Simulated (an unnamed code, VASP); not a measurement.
# Cross-check of SmY between VASP and the unnamed code

Aim: how closely do two programs agree when they are given the same cell, functional and k mesh? The cell is invented: As first built, before any earlier steps moved the atoms (in the runner's words): it takes the Sm structure with some of its atoms replaced by other elements, volume scaled by an estimate. It may not be a known or stable phase. The cell is taken from a series of VASP runs on this material, whose earlier steps may have relaxed, scaled or displaced it; both programs get it as it stands.

Program: the unnamed code. Level of theory: plane waves, with VASP 6.6.1 beside it; single point at LDA, band structure at LDA and band structure at LDA, spin-orbit coupling. Results are calculated unless marked as measured.

In doubt: too few empty bands were carried, so the values of those runs are not to be relied on; a part-filled 4f shell, where there is one, can sit in one of many states, so energies may not be the lowest and differences between runs may mislead; derivatives with an open 4f shell can jump between states, which bears on forces and vibrations.

### 1. Starting point

It takes space group P4/mmm (No. 123, tetragonal). Conventional cell: a = 3.440 Å, b = 3.440 Å, c = 5.040 Å, α = 90.00°, β = 90.00°, γ = 90.00°. Nearest to Sm lie 4 Sm at 3.44 Å and 8 Y at 3.50 Å. Nearest to Y lie 4 Y at 3.44 Å and 8 Sm at 3.50 Å. As first built, before any earlier steps moved the atoms (in the runner's words): sites of the Sm structure (space group 139) filled with other elements, volume scaled by an estimate. Farther neighbours are not listed.

Coordinates:

```xyz
2
Lattice="3.4395 0.0000 0.0000 0.0000 3.4395 0.0000 0.0000 0.0000 5.0399" Properties=species:S:1:pos:R:3 pbc="T T T"
Sm    1.7198    1.7198    2.5200
Y     0.0000    0.0000    0.0000
```

### 2. VASP: single point, LDA

With cell and atoms fixed, the geometry can't cause a difference; cores, projectors, grids and the points listed under the comparison can.

Lines of VASP's logs that name or quote its potential files are left out.

INCAR

```
SYSTEM = SmY
PREC = Accurate
ENCUT = 450
EDIFF = 1E-06
NELM = 100
ISMEAR = 1
SIGMA = 0.2
LREAL = .FALSE.
ALGO = Normal
GGA = CA
ISPIN = 2
MAGMOM = 5 0
LMAXMIX = 6
LORBIT = 11
LWAVE = .FALSE.
LCHARG = .TRUE.
ISIF = 2
LELF = .TRUE.
LVHAR = .TRUE.
```

POSCAR

```
SmY
1.0
    3.4395266273      0.0000000000      0.0000000000
    0.0000000000      3.4395266273      0.0000000000
    0.0000000000      0.0000000000      5.0399013524
Sm Y
1 1
Direct
    0.5000000000      0.5000000000      0.5000000000
    0.0000000000      0.0000000000      0.0000000000
```

KPOINTS

```
Automatic mesh
0
Gamma
6 6 4
0 0 0
```

Potentials, in the order of the species: Sm and Y_sv (PBE family, release 64).

The run is started by

```bash
$ mpirun -np 1 vasp_std
```

Numbers of over 12 decimals in the logs are rounded to 6 here.

What it wrote:

```text
[banner, memory and clock lines left out]
running    1 mpi-ranks, on    1 nodes
 distrk:  each k-point on    1 cores,    1 groups
 distr:  one band on    1 cores,    1 groups

 POSCAR found type information on POSCAR SmY
 POSCAR found :  2 types and       2 ions
|                                                                             |
|               ----> ADVICE to this user running VASP <----                  |
|                                                                             |
|     You enforced a specific xc type in the INCAR file but a different       |
|     [... a line on the potential file left out ...]
|     I HOPE YOU KNOW WHAT YOU ARE DOING!                                     |
|                                                                             |

 LDA part: xc-table for (Slater(with rela. corr.)+CA(PZ))
 , standard interpolation
 POSCAR, INCAR and KPOINTS ok, starting setup
 FFT: planning ... GRIDC
 FFT: planning ... GRID_SOFT
 FFT: planning ... GRID
 WAVECAR not read
 entering main loop
       N       E                     dE             d eps       ncg     rms          rms(c)
DAV:   1     0.166471133384E+03    0.16647E+03   -0.10290E+04  3024   0.444E+03
DAV:   2     0.109325389881E+02   -0.15554E+03   -0.14697E+03  3264   0.416E+02
DAV:   3    -0.126188377561E+02   -0.23551E+02   -0.22407E+02  4084   0.140E+02
DAV:   4    -0.151430664239E+02   -0.25242E+01   -0.24028E+01  4680   0.361E+01
DAV:   5    -0.154407112582E+02   -0.29764E+00   -0.28316E+00  4256   0.104E+01    0.361E+01
DAV:   6    -0.173665971685E+02   -0.19259E+01   -0.65318E+00  4228   0.422E+01    0.271E+01
DAV:   7    -0.271803494036E+02   -0.98138E+01   -0.43009E+01  3764   0.900E+01    0.929E+01
DAV:   8    -0.182978959684E+02    0.88825E+01   -0.63344E+00  3840   0.299E+01    0.531E+01
DAV:   9    -0.162537273242E+02    0.20442E+01   -0.65074E+00  4252   0.290E+01    0.231E+01
DAV:  10    -0.163928557678E+02   -0.13913E+00   -0.12226E+00  4548   0.459E+00    0.327E+01
DAV:  11    -0.166021115879E+02   -0.20926E+00   -0.22562E-01  3932   0.952E+00    0.286E+01
DAV:  12    -0.163766502474E+02    0.22546E+00   -0.18560E-01  4040   0.823E+00    0.193E+01
DAV:  13    -0.164123653625E+02   -0.35715E-01   -0.28736E-02  4404   0.297E+00    0.141E+01
DAV:  14    -0.163877293365E+02    0.24636E-01   -0.45468E-02  4520   0.406E+00    0.791E+00
[...]
DAV:  19    -0.163901495431E+02    0.34771E-03   -0.18640E-03  3916   0.106E+00    0.127E+00
DAV:  20    -0.163899101557E+02    0.23939E-03   -0.34147E-04  4356   0.405E-01    0.424E-01
DAV:  21    -0.163898786879E+02    0.31468E-04   -0.17257E-04  4456   0.265E-01    0.306E-01
DAV:  22    -0.163898811406E+02   -0.24528E-05   -0.66184E-05  4476   0.136E-01    0.228E-01
DAV:  23    -0.163898875854E+02   -0.64448E-05   -0.15236E-05  3992   0.708E-02    0.218E-01
DAV:  24    -0.163898850128E+02    0.25726E-05   -0.59128E-06  3432   0.431E-02    0.117E-01
DAV:  25    -0.163898861703E+02   -0.11575E-05   -0.21898E-06  2348   0.283E-02    0.588E-02
DAV:  26    -0.163898863261E+02   -0.15578E-06   -0.49390E-07  2040   0.166E-02
   1 F= -.16389886E+02 E0= -.16388858E+02  d E =-.308389E-02  mag=     6.3921
```

Hardware: 1 MPI rank of Intel Xeon 6975P-C (Granite Rapids), shared host.

OUTCAR, selected parts (step 2):

```text
ion  position               nearest neighbor table
   1  0.500  0.500  0.500-   2 3.50   2 3.50   2 3.50   2 3.50   2 3.50   2 3.50   2 3.50   2 3.50

  LATTYP: Found a simple tetragonal cell.
 ALAT       =     3.4395266273
 C/A-ratio  =     1.4652892385

 Subroutine GETGRP returns: Found 16 space group operations
 (whereof 16 operations were pure point group operations)

The static configuration has the point symmetry D_4h.

 Found     30 irreducible k-points:

   k-points           NKPTS =     30   k-points in BZ     NKDIM =     30   number of bands    NBANDS=     20

   dimension x,y,z NGX =    24 NGY =   24 NGZ =   36
   dimension x,y,z NGXF=    48 NGYF=   48 NGZF=   72

   ENCUT  =  450.0 eV  33.07 Ry    5.75 a.u.   5.95  5.95  8.72*2*pi/ulx,y,z

   NELECT =      27.0000    total number of electrons

 k-points in reciprocal lattice and weights: Automatic mesh
   0.00000000  0.00000000  0.00000000       0.007
   0.16666667  0.00000000  0.00000000       0.028
   0.33333333  0.00000000  0.00000000       0.028
   0.50000000  0.00000000  0.00000000       0.014
   0.16666667  0.16666667  0.00000000       0.028
   0.33333333  0.16666667  0.00000000       0.056
   0.50000000  0.16666667  0.00000000       0.028
   0.33333333  0.33333333  0.00000000       0.028
   0.50000000  0.33333333  0.00000000       0.028
[...]
0.50000000  0.33333333  0.50000000       0.028
   0.50000000  0.50000000  0.50000000       0.007

 average (electrostatic) potential at core
       1 -40.4949       2 -36.7438

 E-fermi :   3.2818

 spin component 1
 k-point     1 :       0.0000    0.0000    0.0000
  band No.  band energies     occupation
    ...
     14       3.1503      0.94418
     15       3.1503      0.94418
     16       3.1976      0.82364
     17       3.1986      0.82034
     18       3.1986      0.82034
     19       4.9660     -0.00000
     20       5.2695     -0.00000

 k-point     2 :       0.1667    0.0000    0.0000
  band No.  band energies     occupation
    ...
     14       3.1147      0.99858
     15       3.1623      0.91876
     16       3.1805      0.87357
     17       3.1920      0.84072
     18       3.1936      0.83601
     19       4.7769     -0.00000
     20       5.2848     -0.00000

 k-point     3 :       0.3333    0.0000    0.0000
  band No.  band energies     occupation
    ...
     13       3.1040      1.00941
     14       3.1602      0.92348
     15       3.1663      0.90966
     16       3.2063      0.79545
     17       3.2668      0.56327
     18       3.2969      0.43603
     19       4.0005     -0.00000
     20       4.3808     -0.00000

 k-point     4 :       0.5000    0.0000    0.0000
  band No.  band energies     occupation
    ...
     11       2.7964      1.00159
     12       2.9155      1.01326
     13       3.0795      1.02626
     14       3.1443      0.95539
     15       3.1523      0.94011
     16       3.2977      0.43290
     17       3.3215      0.33563
     18       3.4539     -0.00394
     19       3.9485     -0.00001
     20       4.0668     -0.00000

 k-point     5 :       0.1667    0.1667    0.0000
  band No.  band energies     occupation
    ...
     13       3.0725      1.02929
     14       3.1157      0.99741
     15       3.1247      0.98626
     16       3.1353      0.97063
     17       3.2022      0.80909
     18       3.3312      0.29774
     19       4.3142     -0.00000
     20       4.8247     -0.00000

 k-point     6 :       0.3333    0.1667    0.0000
  band No.  band energies     occupation
    ...
     13       3.0747      1.02840
     14       3.0763      1.02773
     15       3.1185      0.99406
     16       3.1381      0.96610
     17       3.2483      0.63945
     18       3.6648     -0.01041
     19       3.7534     -0.00213
     20       3.9044     -0.00005

  Total        0.0128793      0.0128793      0.0157985      0.0000000      0.0000000     -0.0000000
  in kB        0.3460854      0.3460854      0.4245289      0.0000000      0.0000000     -0.0000000
  external PRESSURE =       0.3722333 kB  Pullay stress =       0.0000000 kB

  energy-cutoff  :      450.00
  volume of cell :       59.62
      direct lattice vectors                 reciprocal lattice vectors
     3.439526627  0.000000000  0.000000000     0.290737682  0.000000000  0.000000000
     0.000000000  3.439526627  0.000000000     0.000000000  0.290737682  0.000000000
     0.000000000  0.000000000  5.039901352     0.000000000  0.000000000  0.198416582

 POSITION                                       TOTAL-FORCE (eV/Angst)
 -----------------------------------------------------------------------------------
      1.71976      1.71976      2.51995         0.000000      0.000000      0.000000
      0.00000      0.00000      0.00000         0.000000      0.000000      0.000000
 -----------------------------------------------------------------------------------
    total drift:                                0.000000      0.000000     -0.000000

  FREE ENERGIE OF THE ION-ELECTRON SYSTEM (eV)
  ---------------------------------------------------
  free  energy   TOTEN  =       -16.3898863261 eV

  energy  without entropy=      -16.3868024385  energy(sigma->0) =      -16.38885836

 total charge
# of ion       s       p       d       f       tot
--------------------------------------------------
    1        2.078   5.542   0.555   5.474  13.649
    2        2.326   6.200   1.056   0.011   9.591
--------------------------------------------------
tot          4.404  11.741   1.611   5.484  23.241

 magnetization (x)
# of ion       s       p       d       f       tot
--------------------------------------------------
    1        0.000  -0.045   0.164   5.455   5.574
    2       -0.002   0.072   0.142   0.004   0.215
--------------------------------------------------
tot         -0.002   0.026   0.306   5.459   5.789

[... 6 further parts left out ...]
```

With spin, VASP writes an ELF for each channel. Without U or exact exchange, f electrons of an open shell come out too delocalised. The PAW data sets were made with PBE, a small mismatch for LDA.

(Part 1 of 3 ends here.)

[Lines on the potential files, build, host, timing and source positions are cut from VASP's logs without a mark.]

[Logs are printed without paths, hosts, clocks, repeated set-up lines and the standing remarks that a program may print on its own settings, such as how far it seeks lower states.]

[Hosts, paths, dates, database ids (printed as entryN), source tags and the programs' standing remarks are cut or masked in the printed files.]

[The remark on too few empty bands rests on warnings of the unnamed-code runs; the VASP runs of these pairs gave none.]
